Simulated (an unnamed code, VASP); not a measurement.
**Cu2Se: VASP beside the unnamed code**

Wanted: the spread between two codes on one cell, functional and k mesh. Of the first pair: The cell is taken from a series of runs on this material, whose earlier steps may have relaxed, scaled, displaced or heated it; both programs get it as it stands.

Main program and level: unnamed code; plane waves, with VASP 6.6.1 beside it; PBEsol.

### Step 1. Starting point

It takes space group Fm-3m (No. 225, cubic). Conventional cell: a = 5.718 Å, b = 5.718 Å, c = 5.718 Å, α = 90.00°, β = 90.00°, γ = 90.00°. Nearest to Cu lie 4 Se at 2.48 Å. Nearest to Se lie 8 Cu at 2.48 Å. Farther neighbours and most contacts between anions are not listed.

### Step 2. VASP: relaxation of cell and atoms, PBEsol, pair 1

The relaxed volume is the usual yardstick between codes: in a stiff, nearly cubic crystal its relative difference is about their pressure difference at one cell divided by the bulk modulus.

Lines of VASP's logs that name or quote its potential files are left out.

INCAR

```
SYSTEM = Cu2Se
PREC = Accurate
ENCUT = 600
EDIFF = 1E-07
NELM = 120
ISMEAR = 1
SIGMA = 0.2
LREAL = .FALSE.
ALGO = Normal
GGA = PS
NBANDS = 20
LASPH = .TRUE.
LORBIT = 11
LWAVE = .FALSE.
LCHARG = .FALSE.
ISIF = 3
IBRION = 2
NSW = 80
EDIFFG = -0.005
GGA_COMPAT = .FALSE.
NELMIN = 4
KPAR = 2
```

POSCAR

```
Cu2Se
1.0
    0.0000000000      2.8591520000      2.8591520000
    2.8591520000      0.0000000000      2.8591520000
    2.8591520000      2.8591520000      0.0000000000
Cu Se
2 1
Direct
    0.7500000000      0.7500000000      0.7500000000
    0.2500000000      0.2500000000      0.2500000000
    0.0000000000      0.0000000000      0.0000000000
```

KPOINTS

```
Automatic mesh
0
Gamma
12 12 12
0 0 0
```

The projector-augmented-wave data sets are Cu and Se (PBE family, release 64).

Launch:

```bash
mpirun -np 2 vasp_std
```

Numbers of over 12 decimals in the logs are rounded to 6 here.

The program printed:

```text
[banner, memory and clock lines left out]
running    2 mpi-ranks, on    1 nodes
 distrk:  each k-point on    1 cores,    2 groups
 distr:  one band on    1 cores,    1 groups

 POSCAR found type information on POSCAR CuSe
 POSCAR found :  2 types and       3 ions
|                                                                             |
|               ----> ADVICE to this user running VASP <----                  |
|                                                                             |
|     You enforced a specific xc type in the INCAR file but a different       |
|     [... a line on the potential file left out ...]
|     I HOPE YOU KNOW WHAT YOU ARE DOING!                                     |
|                                                                             |

 LDA part: xc-table for (Slater+PW92), standard interpolation
 POSCAR, INCAR and KPOINTS ok, starting setup
 FFT: planning ... GRIDC
 FFT: planning ... GRID_SOFT
 FFT: planning ... GRID
 WAVECAR not read
 entering main loop
       N       E                     dE             d eps       ncg     rms          rms(c)
DAV:   1     0.193139010318E+03    0.19314E+03   -0.14391E+04  2896   0.227E+03
DAV:   2     0.446821563934E+00   -0.19269E+03   -0.18490E+03  2892   0.348E+02
DAV:   3    -0.133348900192E+02   -0.13782E+02   -0.13219E+02  3548   0.115E+02
DAV:   4    -0.137593783794E+02   -0.42449E+00   -0.42204E+00  3724   0.188E+01
DAV:   5    -0.137672603781E+02   -0.78820E-02   -0.78801E-02  3604   0.212E+00    0.108E+01
DAV:   6    -0.134999930069E+02    0.26727E+00   -0.20136E+01  3264   0.106E+02    0.703E+00
DAV:   7    -0.124336509103E+02    0.10663E+01   -0.43731E+00  3304   0.587E+01    0.173E+00
DAV:   8    -0.124343006456E+02   -0.64974E-03   -0.27109E-01  4400   0.966E+00    0.107E+00
DAV:   9    -0.124202145240E+02    0.14086E-01   -0.54265E-02  3628   0.571E+00    0.892E-02
DAV:  10    -0.124204643587E+02   -0.24983E-03   -0.23774E-03  4520   0.766E-01    0.803E-02
DAV:  11    -0.124204130995E+02    0.51259E-04   -0.79469E-04  3364   0.711E-01    0.332E-02
DAV:  12    -0.124203921191E+02    0.20980E-04   -0.63754E-05  3760   0.206E-01    0.122E-02
DAV:  13    -0.124203903232E+02    0.17959E-05   -0.82188E-06  4912   0.529E-02    0.314E-03
DAV:  14    -0.124203902908E+02    0.32407E-07   -0.21197E-06  4488   0.280E-02    0.363E-03
DAV:  15    -0.124203903525E+02   -0.61636E-07   -0.15452E-07  2200   0.977E-03
   1 F= -.12420390E+02 E0= -.12420435E+02  d E =-.124204E+02
 curvature:   0.00 expect dE= 0.000E+00 dE for cont linesearch  0.000E+00
 trial: gam= 0.00000 g(F)=  0.709E-49 g(S)=  0.619E-03 ort = 0.000E+00 (trialstep = 0.100E+01)
 search vector abs. value=  0.619E-03
 bond charge predicted
       N       E                     dE             d eps       ncg     rms          rms(c)
DAV:   1    -0.124358872389E+02   -0.15497E-01   -0.22907E-01  3216   0.106E+01    0.101E+00
DAV:   2    -0.124272109194E+02    0.86763E-02   -0.14293E-01  3184   0.968E+00    0.453E-01
DAV:   3    -0.124211263032E+02    0.60846E-02   -0.29116E-02  3184   0.454E+00    0.167E-01
DAV:   4    -0.124206938857E+02    0.43242E-03   -0.92834E-04  4368   0.357E-01    0.532E-02
DAV:   5    -0.124206638402E+02    0.30046E-04   -0.86752E-05  4724   0.191E-01    0.195E-02
DAV:   6    -0.124206509595E+02    0.12881E-04   -0.24097E-05  4152   0.470E-02    0.475E-03
DAV:   7    -0.124206508374E+02    0.12211E-06   -0.15270E-06  3888   0.916E-03    0.375E-03
DAV:   8    -0.124206509846E+02   -0.14719E-06   -0.20909E-07  2460   0.122E-02    0.131E-03
DAV:   9    -0.124206509610E+02    0.23598E-07   -0.34977E-07  2840   0.374E-03
   2 F= -.12420651E+02 E0= -.12420687E+02  d E =-.260609E-03
 trial-energy change:   -0.000261  1 .order   -0.000229   -0.000619    0.000162
 step:   0.8277(harm=  0.7929)  dis= 0.00000  next Energy=   -12.420665 (dE=-0.274E-03)
 bond charge predicted
       N       E                     dE             d eps       ncg     rms          rms(c)
DAV:   1    -0.124211243507E+02   -0.47337E-03   -0.67772E-03  3200   0.181E+00    0.177E-01
DAV:   2    -0.124208803344E+02    0.24402E-03   -0.44672E-03  3180   0.169E+00    0.819E-02
DAV:   3    -0.124206810124E+02    0.19932E-03   -0.91586E-04  3180   0.812E-01    0.276E-02
DAV:   4    -0.124206694750E+02    0.11537E-04   -0.26811E-05  3812   0.469E-02    0.100E-02
DAV:   5    -0.124206683785E+02    0.10965E-05   -0.34337E-06  4580   0.478E-02    0.302E-03
DAV:   6    -0.124206679980E+02    0.38051E-06   -0.81900E-07  4340   0.129E-02    0.879E-04
DAV:   7    -0.124206679623E+02    0.35725E-07   -0.24286E-08  1648   0.152E-03
   3 F= -.12420668E+02 E0= -.12420706E+02  d E =-.277610E-03
 curvature:  -0.39 expect dE=-0.171E-08 dE for cont linesearch -0.171E-08
 trial: gam=-0.00267 g(F)=  0.379E-49 g(S)=  0.443E-08 ort = 0.166E-05 (trialstep = 0.966E+00)
 search vector abs. value=  0.100E-09
 reached required accuracy - stopping structural energy minimisation
```

Parts of OUTCAR (step 2):

```text
ion  position               nearest neighbor table
   1  0.750  0.750  0.750-   3 2.48   3 2.48   3 2.48   3 2.48
   2  0.250  0.250  0.250-   3 2.48   3 2.48   3 2.48   3 2.48
   3  0.000  0.000  0.000-   1 2.48   1 2.48   1 2.48   1 2.48   2 2.48   2 2.48   2 2.48   2 2.48

  LATTYP: Found a face centered cubic cell.
 ALAT       =     5.7183040000

 Subroutine GETGRP returns: Found 48 space group operations
 (whereof 48 operations were pure point group operations)

The static configuration has the point symmetry O_h .

 Found     72 irreducible k-points:

   k-points           NKPTS =     72   k-points in BZ     NKDIM =     72   number of bands    NBANDS=     20

   dimension x,y,z NGX =    32 NGY =   32 NGZ =   32
   dimension x,y,z NGXF=    64 NGYF=   64 NGZF=   64

   ENCUT  =  600.0 eV  44.10 Ry    6.64 a.u.   8.08  8.08  8.08*2*pi/ulx,y,z

   NELECT =      28.0000    total number of electrons

 k-points in reciprocal lattice and weights: Automatic mesh
   0.00000000  0.00000000  0.00000000       0.001
   0.08333333  0.00000000  0.00000000       0.005
   0.16666667  0.00000000  0.00000000       0.005
   0.25000000  0.00000000  0.00000000       0.005
   0.33333333  0.00000000  0.00000000       0.005
   0.41666667  0.00000000  0.00000000       0.005
   0.50000000  0.00000000  0.00000000       0.002
   0.08333333  0.08333333  0.00000000       0.003
   0.16666667  0.08333333  0.00000000       0.014
[...]
-0.33333333  0.50000000  0.16666667       0.007
  -0.25000000  0.50000000  0.25000000       0.003

 average (electrostatic) potential at core
       1 -64.5491       2 -64.5491       3 -52.9359

 E-fermi :   6.6409

 k-point     1 :       0.0000    0.0000    0.0000
  band No.  band energies     occupation
    ...
     11       4.4544      2.00000
     12       5.4630      2.00000
     13       6.6591      0.84681
     14       6.6591      0.84681
     15       6.6591      0.84681
     16       9.6101     -0.00000
     17       9.6101     -0.00000
     18       9.6101     -0.00000
     19      13.7188      0.00000
     20      16.1758      0.00000

 k-point     2 :       0.0833    0.0000    0.0000
  band No.  band energies     occupation
    ...
     10       4.4105      2.00000
     11       4.4105      2.00000
     12       5.3542      2.00000
     13       6.5671      1.57961
     14       6.5671      1.57961
     15       6.7075      0.46971
     16       9.5784     -0.00000
     17       9.8046     -0.00000
     18       9.8046     -0.00000
     19      14.1795      0.00000
    ...

 k-point     3 :       0.1667    0.0000    0.0000
  band No.  band energies     occupation
    ...
     10       4.2890      2.00000
     11       4.2890      2.00000
     12       5.0310      2.00000
     13       6.3732      2.06752
     14       6.3732      2.06752
     15       6.7768      0.09510
     16       9.8046     -0.00000
     17      10.2486     -0.00000
     18      10.2486     -0.00000
     19      14.6287      0.00000
    ...

  Total        0.0003032      0.0003032      0.0003032      0.0000000      0.0000000     -0.0000000
  in kB        0.0103436      0.0103436      0.0103436      0.0000000      0.0000000     -0.0000000
  external PRESSURE =       0.0103436 kB  Pullay stress =       0.0000000 kB

  energy-cutoff  :      600.00
  volume of cell :       46.96
      direct lattice vectors                 reciprocal lattice vectors
     0.000000000  2.863464222  2.863464222    -0.174613671  0.174613671  0.174613671
     2.863464222  0.000000000  2.863464222     0.174613671 -0.174613671  0.174613671
     2.863464222  2.863464222  0.000000000     0.174613671  0.174613671 -0.174613671

 POSITION                                       TOTAL-FORCE (eV/Angst)
 -----------------------------------------------------------------------------------
      4.29520      4.29520      4.29520        -0.000000      0.000000      0.000000
      1.43173      1.43173      1.43173        -0.000000     -0.000000     -0.000000
      0.00000      0.00000      0.00000         0.000000      0.000000      0.000000
 -----------------------------------------------------------------------------------
    total drift:                               -0.000000     -0.000000      0.000000

  FREE ENERGIE OF THE ION-ELECTRON SYSTEM (eV)
  ---------------------------------------------------
  free  energy   TOTEN  =       -12.4206679623 eV

  energy  without entropy=      -12.4207811791  energy(sigma->0) =      -12.42070570

 reached required accuracy - stopping structural energy minimisation

 total charge
# of ion       s       p       d       tot
------------------------------------------
    1        0.355   0.314   9.291   9.960
    2        0.355   0.314   9.291   9.960
    3        1.430   2.351   0.100   3.881
--------------------------------------------------
tot          2.140   2.980  18.681  23.801

[... 3 further parts left out ...]
```

This run has no spin polarisation, so a moment on Cu, if there is one, isn't seen.

(Continued in part 2 of 2.)

[Lines on the potential files, build, host, timing and source positions are cut from VASP's logs without a mark.]

[Logs are printed without paths, hosts, clocks, repeated set-up lines and the standing remarks that a program may print on its own settings, such as how far it seeks lower states.]

[Hosts, paths, dates, database ids (printed as entryN), source tags and the programs' standing remarks are cut or masked in the printed files.]

[VASP runs that did not converge can be left out without a line of their own.]
